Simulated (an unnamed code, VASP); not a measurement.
**BAs in two plane-wave programs**

Wanted: the spread between two codes on one cell, functional and k mesh. The cell is taken from a series of VASP runs on this material, whose earlier steps may have relaxed, scaled or displaced it; both programs get it as it stands.

Main program and level: unnamed code; plane waves, with VASP 6.6.1 beside it; zone-centre phonons at PBEsol with D3(BJ).

**1. Set-up**

The structure is cubic, space group F-43m (No. 216). The conventional cell has a = 4.742 Å, b = 4.742 Å, c = 4.742 Å, α = 90.00°, β = 90.00°, γ = 90.00°. As has 4 B at 2.05 Å nearest. Nearest to B lie 4 As at 2.05 Å. Farther neighbours are not listed.

**2. The unnamed code: zone-centre phonons, PBEsol with D3(BJ)**

The unnamed code runs on its default PAW (the set named soft_2) files.

Second derivatives magnify differences that forces hide, and they need a tight electronic threshold.

The input, input.yaml:

```yaml
crystal:
  lattice:
    - [0.0, 2.3708412313, 2.3708412313]
    - [2.3708412313, 0.0, 2.3708412313]
    - [2.3708412313, 2.3708412313, 0.0]
  atoms:
    - { symbol: As, position: [0.75, 0.75, 0.75] }
    - { symbol: B, position: [0.0, 0.0, 0.0] }
hamiltonian:
  xc: pbesol
  pseudopotentials: { kind: paw }
  dispersion: d3bj
kpoints:
  mp_grid: { grid: [8, 8, 8] }
scf:
  occupations: { method: gaussian, width: 0.03 }
phonons:
  method: dfpt
  qpoints: [[0, 0, 0]]
```

Run with:

```console
$ dft run input.yaml --threads 4 --pin off --max-ram 9216MiB --backend cpu --events-out ev --progress --plain --runs-dir out
```

Numbers of over 12 decimals in the logs are rounded to 6 here.

The program printed:

```text
zone centre: on kpoints.mp_grid the ground state, and the responses unless they are solved on pairs of k-points, stand on 59 of the mesh's 512 k-points, reduced under 8 symmetry operations, with k and −k counted as one. Each operation leaves every solved displacement unchanged or reverses it
Engine: dft, aarch64-unknown-linux-gnu
Pseudopotentials: kind: paw
Pseudopotential: As, paw, valence charge 15, recommended cutoff 420 eV (normal), As.paw
Pseudopotential: B, paw, valence charge 3, recommended cutoff 420 eV (normal), B.paw
Functional definition: PBEsol
  exchange = pbesol_x
  correlation = pbesol_c
Crystal: 2 atoms, lattice volume = 26.652 Å³
Basis set: ecut = 420 eV, 531 PW (Γ), exchange–correlation on 48×48×48 points (8 copies of the dense FFT grid, shifted against one another)
Bands: 13, of which v1, the nominal top of the filled ones, is band 9 counted from 1 (8 counted from 0)
Symmetry: 24 space group operations
k-points: 59 of 512 (irreducible under 8 space group operations, time reversal used)
Non-local potential: As, projectors of the file, l = 0: 2, l = 1: 2, l = 2: 3, l = 3: 1
Non-local potential: B, projectors of the file, l = 0: 2, l = 1: 2, l = 2: 1
PAW form: soft (Blöchl's): semilocal exchange-correlation on the pseudo side does not see the compensation charge
PAW frozen core: As, regenerated for the run's functional, and the local potential with it (the file was generated under x = pbe(κ = 0.804, μ = 0.219515), c = pbe(β = 0.066725))
PAW frozen core: B, regenerated for the run's functional, and the local potential with it (the file was generated under x = pbe(κ = 0.804, μ = 0.219515), c = pbe(β = 0.066725))
PAW one-centre angular grid: As, 590 points (default); XC on 64 Gauss nodes
PAW one-centre angular grid: B, 110 points (default); XC on 64 Gauss nodes
Initial density: superposition of atomic densities (neutral atoms: chi_scale 0, normalization atom), corrected by the library's trained network
Initial wavefunctions: pseudopotential atomic-orbital guess
Functional: x = pbesol(κ = 0.804, μ = 0.123457), c = pbesol(β = 0.046)
SCF iter   1: F=—  HF=-4966.324852 eV  |F-HF|=—  |Δ(HF+E_count)|=         —  Δρ=4.76e-3  dr2=8.15e-3  ethr=1.77e-3  ⟨swp⟩=5.8  Hψ=4311  notcnv=0
preconditioner: auto → none  [insulator: Δε(μ)=1.054 eV  Ē_g=12.557 eV  σ=0.030 eV  W_gap=1.00  n_scr=8 (ndim 8)  ℏωp=20.3 eV  f_vac=0.000  D(μ)=0.00/eV (n_scr^D=0)  ε∞_Penn≈3.6]
SCF iter   2: F=—  HF=-4966.322248 eV  |F-HF|=—  |Δ(HF+E_count)|=   2.60e-3  Δρ=9.56e-4  dr2=2.75e-4  ethr=4.53e-5  ⟨swp⟩=2.1  Hψ=1525  notcnv=0
SCF iter   3: F=—  HF=-4966.322168 eV  |F-HF|=—  |Δ(HF+E_count)|=   7.97e-5  Δρ=3.80e-4  dr2=2.56e-5  ethr=1.53e-6  ⟨swp⟩=2.0  Hψ=1298  notcnv=0
SCF iter   4: F=—  HF=-4966.322179 eV  |F-HF|=—  |Δ(HF+E_count)|=   1.12e-5  Δρ=1.65e-4  dr2=3.74e-6  ethr=1.42e-7  ⟨swp⟩=1.9  Hψ=966  notcnv=0
SCF iter   5: F=—  HF=-4966.322183 eV  |F-HF|=—  |Δ(HF+E_count)|=   3.59e-6  Δρ=2.47e-5  dr2=7.03e-8  ethr=2.08e-8  ⟨swp⟩=2.0  Hψ=990  notcnv=0
SCF iter   6: F=—  HF=-4966.322184 eV  |F-HF|=—  |Δ(HF+E_count)|=   6.27e-7  Δρ=1.35e-6  dr2=2.30e-10  ethr=3.91e-10  ⟨swp⟩=2.0  Hψ=1003  notcnv=0
SCF iter   7: F=-4966.322184 eV  HF=-4966.322184 eV  |F-HF|=0.00e0  |Δ(HF+E_count)|=  4.64e-10  Δρ=7.05e-8  dr2=5.07e-13  ethr=1.00e-12  ⟨swp⟩=5.4  Hψ=3086  notcnv=0
SCF 1 converged in 7 iterations: F = -4966.322184 eV  dr2 = 5.07e-13
  greatest PAW one-centre occupation: 0.999 electrons in one spin orbital (limit 2), on the As atom at site 0 (counted from 0), in its partial waves of l = 2
DFPT response loops at Γ: preconditioner auto → none (the input reference at scf.mixing.eps_inf says where Resta's filter doesn't serve); β = 0.50; Broyden in place of MSR1
SCF converged after 7 iterations
Free energy (F): -4966.322184 eV
Harris-Foulkes:  -4966.322184 eV  (|F-HF|=0.00e0)
Internal energy: -4966.322184 eV  (E = F + TS)
E sigma→0 (E₀):  -4966.322184 eV
Fermi energy:    11.933754 eV
--- Per-component energies (eV) ---
  E_band       = -206.760958
  E_kinetic    = 152.844568
  E_local      = -1676.815394  (includes V_loc(G=0)·N_el)
  E_nonlocal   = -655.449764
  E_hartree    = 932.389331
  E_xc         = -111.044711
  E_vxc        = -117.956704  (∫ρ·V_xc dr)
  E_paw        = -1870.037889  (= ΣΔE_a)
  E_vpaw       = 225.837669  (= ΣTr[D̂ρ^β])
  E_aug_tail   = 0.000008  (compensation charges beyond the density's cutoff)
  E_ewald      = -1738.629110
  E_disp       = -0.560361  (pairwise vdW)
  E_core_change = 0.981140  (= ΣΔE_core)
  E_smearing   = -0.000000  (= −TS)
  E_closure    = -0.000000  (closes the sum)
  Σ components = -4966.322184   (vs F -4966.322184, Δ=0.00e0)
--- Band table (eV; the first three rows and the last of 59) ---
  k-point 0: bands = [... 5 lower, -4.2482, 11.3940, 11.3940, 11.3940, 14.6653, 14.6653, 14.6653, 16.3366]
  k-point 1: bands = [... 5 lower, -3.9863, 9.3954, 10.9415, 10.9415, 14.8333, 15.2597, 15.2597, 17.5486]
  k-point 2: bands = [... 5 lower, -3.2224, 6.3631, 10.2141, 10.2141, 14.5311, 16.0658, 16.0658, 19.3973]
  k-point 58: bands = [... 5 lower, 0.2259, 3.2574, 5.7203, 6.0226, 16.5851, 17.4228, 18.1234, 18.5481]
--- Phonons (Γ-DFPT): 2 representative perturbations + reference, on 59 of 512 k-points (Σ response iterations 6) ---
  k mesh reduced under 8 symmetry operations, with k and −k counted as one. Each operation leaves every solved displacement unchanged or reverses it
  ASR residual: 9.582e-6 → 0.000e0 eV/Å²; symmetrization residual: 4.582e-7 eV/Å²
  pairwise dispersion correction: d3bj (s6 = 1.0, s8 = 2.9491, a1 = 0.4466, a2_bohr = 6.1742), with the weights of each atom's references fixed at the reference crystal's, and the forces and stress that the weights' published response gives there kept as a pressure on the atom's counted neighbours (hamiltonian.dispersion)
  ASR residual per site (eV/Å²): 9.58e-6 4.62e-6
  Γ frequencies (cm⁻¹): 0.00 0.00 0.00 702.34 702.34 702.34
  non-analytic LO–TO correction: not included (Born effective charges unavailable; polar crystals: no LO–TO splitting at Γ)
--- Phonons (arbitrary-q DFPT): 1 explicit q-point ---
  q = [0, 0, 0] (of the zone-centre solve; hermiticity 5.35e-8, symmetrization 7.11e-14): -0.00 -0.00 0.00 702.34 702.34 702.34
  sum rule: each row above includes the acoustic sum rule's correction from the zone centre's row sums; it moved no ω² by more than (0.34 cm⁻¹)²
```

Wall time 3.2 s (4 threads of Arm Neoverse N1, shared host); peak memory 0.37 GiB.

**3. VASP: zone-centre phonons, PBEsol with D3(BJ)**

The same cell, functional, mesh and smearing now go to VASP, with its own data sets and cutoff.

Lines of VASP's logs that name or quote its potential files are left out.

The input, INCAR:

```
SYSTEM = BAs
PREC = Accurate
ENCUT = 450
EDIFF = 1E-08
NELM = 100
ISMEAR = 0
SIGMA = 0.03
LREAL = .FALSE.
ALGO = Normal
GGA = PS
IVDW = 12
NBANDS = 10
LORBIT = 11
LWAVE = .FALSE.
LCHARG = .FALSE.
KPAR = 2
IBRION = 6
NFREE = 2
POTIM = 0.015
NSW = 1
ISIF = 2
```

The input, POSCAR:

```
BAs
1.0
    0.0000000000      2.3708412313      2.3708412313
    2.3708412313      0.0000000000      2.3708412313
    2.3708412313      2.3708412313      0.0000000000
As B
1 1
Direct
    0.7500000000      0.7500000000      0.7500000000
    0.0000000000      0.0000000000      0.0000000000
```

The input, KPOINTS:

```
Automatic mesh
0
Gamma
8 8 8
0 0 0
```

The projector-augmented-wave data sets are As and B (PBE family, release 64).

Run with:

```console
$ mpirun -np 2 vasp_std
```

The program printed:

```text
[banner, memory and clock lines left out]
running    2 mpi-ranks, on    1 nodes
 distrk:  each k-point on    1 cores,    2 groups
 distr:  one band on    1 cores,    1 groups

 POSCAR found type information on POSCAR AsB
 POSCAR found :  2 types and       2 ions
|                                                                             |
|               ----> ADVICE to this user running VASP <----                  |
|                                                                             |
|     You enforced a specific xc type in the INCAR file but a different       |
|     [... a line on the potential file left out ...]
|     I HOPE YOU KNOW WHAT YOU ARE DOING!                                     |
|                                                                             |

 LDA part: xc-table for (Slater+PW92), standard interpolation
 POSCAR, INCAR and KPOINTS ok, starting setup
 FFT: planning ... GRIDC
 FFT: planning ... GRID_SOFT
 FFT: planning ... GRID
 WAVECAR not read
 entering main loop
       N       E                     dE             d eps       ncg     rms          rms(c)
DAV:   1     0.928869737951E+01    0.92887E+01   -0.34809E+03   580   0.635E+02
DAV:   2    -0.122761026137E+02   -0.21565E+02   -0.20887E+02   794   0.994E+01
DAV:   3    -0.128445068412E+02   -0.56840E+00   -0.56751E+00   678   0.162E+01
DAV:   4    -0.128458867291E+02   -0.13799E-02   -0.13798E-02   726   0.927E-01
DAV:   5    -0.128458885636E+02   -0.18345E-05   -0.18348E-05   684   0.307E-02    0.499E+00
DAV:   6    -0.122747920420E+02    0.57110E+00   -0.14695E+00   622   0.528E+00    0.247E+00
DAV:   7    -0.122007901598E+02    0.74002E-01   -0.20270E-01   696   0.233E+00    0.942E-01
DAV:   8    -0.121912812894E+02    0.95089E-02   -0.19916E-02   630   0.811E-01    0.955E-02
DAV:   9    -0.121914089657E+02   -0.12768E-03   -0.62991E-04   652   0.165E-01    0.538E-02
DAV:  10    -0.121914665697E+02   -0.57604E-04   -0.96308E-05   626   0.605E-02    0.114E-02
DAV:  11    -0.121914690250E+02   -0.24553E-05   -0.18575E-06   716   0.107E-02    0.104E-02
DAV:  12    -0.121914687834E+02    0.24159E-06   -0.11056E-06   650   0.545E-03    0.283E-03
DAV:  13    -0.121914688236E+02   -0.40205E-07   -0.34431E-08   702   0.139E-03    0.128E-03
DAV:  14    -0.121914688810E+02   -0.57389E-07   -0.73933E-09   410   0.473E-04    0.967E-05
DAV:  15    -0.121914688815E+02   -0.54177E-09   -0.32064E-10   356   0.157E-04
   1 F= -.12751681E+02 E0= -.12751681E+02  d E =-.379877E-11
[...]
2 F= -.12749719E+02 E0= -.12749719E+02  d E =-.784082E-11
[...]
3 F= -.12749719E+02 E0= -.12749719E+02  d E =-.782137E-11
[...]
4 F= -.12749719E+02 E0= -.12749719E+02  d E =-.779733E-11
 Finite differences progress:
  Degree of freedom:   2/  2
  Displacement:        1/  2
  Total:               3/  4
 bond charge predicted
       N       E                     dE             d eps       ncg     rms          rms(c)
DAV:   1    -0.121898749786E+02   -0.36942E-03   -0.50211E-01  1912   0.472E+00    0.151E-01
DAV:   2    -0.121896824658E+02    0.19251E-03   -0.39081E-03  2292   0.439E-01    0.781E-02
DAV:   3    -0.121895028841E+02    0.17958E-03   -0.61197E-04  2232   0.139E-01    0.111E-02
DAV:   4    -0.121895054120E+02   -0.25279E-05   -0.28580E-05  2190   0.393E-02    0.650E-03
DAV:   5    -0.121895055627E+02   -0.15066E-06   -0.71256E-07  2302   0.606E-03    0.579E-04
DAV:   6    -0.121895055617E+02    0.95037E-09   -0.32086E-08  2208   0.116E-03
   5 F= -.12749719E+02 E0= -.12749719E+02  d E =-.775713E-11
 Finite differences progress:
  Degree of freedom:   2/  2
  Displacement:        2/  2
  Total:               4/  4
```

OUTCAR, selected parts (step 3):

```text
ion  position               nearest neighbor table
   1  0.750  0.750  0.750-   2 2.05   2 2.05   2 2.05   2 2.05
   2  0.000  0.000  0.000-   1 2.05   1 2.05   1 2.05   1 2.05

  LATTYP: Found a face centered cubic cell.
 ALAT       =     4.7416824626

 Subroutine GETGRP returns: Found 24 space group operations
 (whereof 24 operations were pure point group operations)

The static configuration has the point symmetry T_d .

 Found     29 irreducible k-points:

   k-points           NKPTS =     29   k-points in BZ     NKDIM =     29   number of bands    NBANDS=     10

   dimension x,y,z NGX =    24 NGY =   24 NGZ =   24
   dimension x,y,z NGXF=    48 NGYF=   48 NGZF=   48

   ENCUT  =  450.0 eV  33.07 Ry    5.75 a.u.   5.80  5.80  5.80*2*pi/ulx,y,z

   NELECT =       8.0000    total number of electrons

 k-points in reciprocal lattice and weights: Automatic mesh
   0.00000000  0.00000000  0.00000000       0.002
   0.12500000  0.00000000  0.00000000       0.016
   0.25000000  0.00000000  0.00000000       0.016
   0.37500000  0.00000000  0.00000000       0.016
   0.50000000  0.00000000  0.00000000       0.008
   0.12500000  0.12500000  0.00000000       0.012
   0.25000000  0.12500000  0.00000000       0.047
   0.37500000  0.12500000  0.00000000       0.047
   0.50000000  0.12500000  0.00000000       0.047
[...]
-0.37500000  0.50000000  0.12500000       0.023
  -0.25000000  0.50000000  0.25000000       0.012

 Edisp (eV)   -0.56021

 average (electrostatic) potential at core
       1 -48.3539       2 -26.6369

 E-fermi :   6.5189

 k-point     1 :       0.0000    0.0000    0.0000
  band No.  band energies     occupation
      1      -9.3513      2.00000
      2       6.1879      2.00000
      3       6.2959      2.00000
      4       6.4016      2.00000
      5       9.4742      0.00000
      6       9.5549      0.00000
      7       9.6386      0.00000
      8      11.2579      0.00000
      9      15.7494      0.00000
    ...

 k-point     2 :       0.1250    0.0000    0.0000
  band No.  band energies     occupation
      1      -9.0892      2.00000
      2       4.2509      2.00000
      3       5.8045      2.00000
      4       5.9269      2.00000
      5       9.7509      0.00000
      6      10.0856      0.00000
      7      10.1957      0.00000
      8      12.4591      0.00000
      9      16.7364      0.00000
    ...

 k-point     3 :       0.2500    0.0000    0.0000
  band No.  band energies     occupation
      1      -8.3240      2.00000
      2       1.2263      2.00000
      3       5.0692      2.00000
      4       5.1815      2.00000
      5       9.4475      0.00000
      6      10.8937      0.00000
      7      11.0306      0.00000
      8      14.2922      0.00000
      9      17.4946      0.00000
    ...

 Edisp (eV)   -0.56021

  Total       0.00073     0.00463     0.00463     0.00000     0.12914     0.00000
  in kB       0.04383     0.27808     0.27808     0.00000     7.76305     0.00000
  external pressure =        0.20 kB  Pullay stress =        0.00 kB

  energy-cutoff  :      450.00
  volume of cell :       26.65
      direct lattice vectors                 reciprocal lattice vectors
     0.000000000  2.370841231  2.370841231    -0.210895607  0.210895607  0.210895607
     2.370841231  0.000000000  2.370841231     0.210895607 -0.210895607  0.210895607
     2.370841231  2.370841231  0.000000000     0.210895607  0.210895607 -0.210895607

 POSITION                                       TOTAL-FORCE (eV/Angst)
 -----------------------------------------------------------------------------------
      3.55626      3.55626      3.55626        -0.261536      0.000000      0.000000
     -0.01500      0.00000      0.00000         0.261536     -0.000000     -0.000000
 -----------------------------------------------------------------------------------
    total drift:                                0.000040     -0.000000     -0.000000

  FREE ENERGIE OF THE ION-ELECTRON SYSTEM (eV)
  ---------------------------------------------------
  free  energy   TOTEN  =       -12.7497194303 eV

  energy  without entropy=      -12.7497194303  energy(sigma->0) =      -12.74971943

 Eigenvectors and eigenvalues of the dynamical matrix
 ----------------------------------------------------

   1 f  =   21.237613 THz   133.439857 2PiTHz  708.410513 cm-1    87.831670 meV
             X         Y         Z           dx          dy          dz
      3.556262  3.556262  3.556262    -0.350852    0.054862   -0.000000
      0.000000  0.000000  0.000000     0.923599   -0.144422   -0.000000

   2 f  =   21.237613 THz   133.439857 2PiTHz  708.410513 cm-1    87.831670 meV
             X         Y         Z           dx          dy          dz
      3.556262  3.556262  3.556262     0.000000    0.000000   -0.355116
      0.000000  0.000000  0.000000     0.000000    0.000000    0.934822

   3 f  =   21.237613 THz   133.439857 2PiTHz  708.410513 cm-1    87.831670 meV
             X         Y         Z           dx          dy          dz
      3.556262  3.556262  3.556262     0.054862    0.350852    0.000000
      0.000000  0.000000  0.000000    -0.144422   -0.923599    0.000000

   4 f/i=    0.000209 THz     0.001316 2PiTHz    0.006986 cm-1     0.000866 meV
             X         Y         Z           dx          dy          dz
      3.556262  3.556262  3.556262    -0.101908   -0.894153    0.252978
      0.000000  0.000000  0.000000    -0.038712   -0.339667    0.096100

   5 f/i=    0.000209 THz     0.001316 2PiTHz    0.006986 cm-1     0.000866 meV
             X         Y         Z           dx          dy          dz
      3.556262  3.556262  3.556262     0.072031    0.246128    0.898958
      0.000000  0.000000  0.000000     0.027363    0.093498    0.341492

   6 f/i=    0.000209 THz     0.001316 2PiTHz    0.006986 cm-1     0.000866 meV
             X         Y         Z           dx          dy          dz
      3.556262  3.556262  3.556262    -0.926455    0.117491    0.042066
      0.000000  0.000000  0.000000    -0.351937    0.044632    0.015980

 ELASTIC MODULI CONTR FROM IONIC RELAXATION (kBar)
 Direction    XX          YY          ZZ          XY          YZ          ZX
 --------------------------------------------------------------------------------
 XX          -0.0000      0.0000      0.0000      0.0000     -0.0000      0.0000
 YY           0.0000     -0.0000     -0.0000      0.0000      0.0000      0.0000
 ZZ           0.0000     -0.0000     -0.0000     -0.0000      0.0000      0.0000
 XY           0.0000      0.0000     -0.0000   -255.0624      0.0000      0.0000
 YZ          -0.0000      0.0000      0.0000      0.0000   -255.0624      0.0000
 ZX           0.0000      0.0000      0.0000      0.0000      0.0000   -255.0624
 --------------------------------------------------------------------------------

 total charge
# of ion       s       p       d       tot
------------------------------------------
    1        1.175   1.684   0.092   2.950
    2        0.658   1.195   0.000   1.852
--------------------------------------------------
tot          1.832   2.878   0.092   4.802

[... 3 further parts left out ...]
```

**4. Comparison**

Known differences besides the potentials themselves: the data sets hold 18 valence electrons in the unnamed code (default PAW (the set named soft_2) files) and 8 in VASP; the cutoff is 420 eV in the unnamed code and 450 eV in VASP; the unnamed code makes its cores anew for this functional, VASP keeps those of its PBE data sets; VASP leaves aspherical gradient terms in its spheres out (LASPH is not set), the unnamed code keeps them; the unnamed code takes the dispersion share of the force constants at frozen C6 weights, VASP differentiates the full forces; VASP uses finite displacements, the unnamed code perturbation theory. Total energies have different zeros and are not compared.

The two programs side by side:

```tsv
quantity	unnamed code	VASP	difference
optical mode 1 to 3 (cm⁻¹)	702.3	708.4	-0.86 %
```

Modes are paired by rising frequency and degeneracy, not by their patterns, so a pair may still set unlike modes beside each other.

**5. Results**

```
r.m.s. difference of the optical zone-centre modes, each program's sorted by frequency (zone-centre phonons, PBEsol with D3(BJ)) : 6.1 cm⁻¹
difference in optical mode 1 to 3 (zone-centre phonons, PBEsol with D3(BJ))                                                      : -0.9 %
```

**Reading.** The r.m.s. difference of the optical zone-centre modes, each program's sorted by frequency is 6.1 cm⁻¹ (zone-centre phonons, PBEsol with D3(BJ)). Among the rows given in per cent, the largest difference of the zone-centre phonons, PBEsol with D3(BJ) pair is in optical mode 1 to 3, -0.9 %. Such differences can come from data sets, numerical settings and the points named under the comparisons, not from the functional's error against experiment.

[Lines on the potential files, build, host, timing and source positions are cut from VASP's logs without a mark.]

[Logs are printed without paths, hosts, clocks, repeated set-up lines and the standing remarks that a program may print on its own settings, such as how far it seeks lower states.]

[Hosts, paths, dates, database ids (printed as entryN), source tags and the programs' standing remarks are cut or masked in the printed files.]
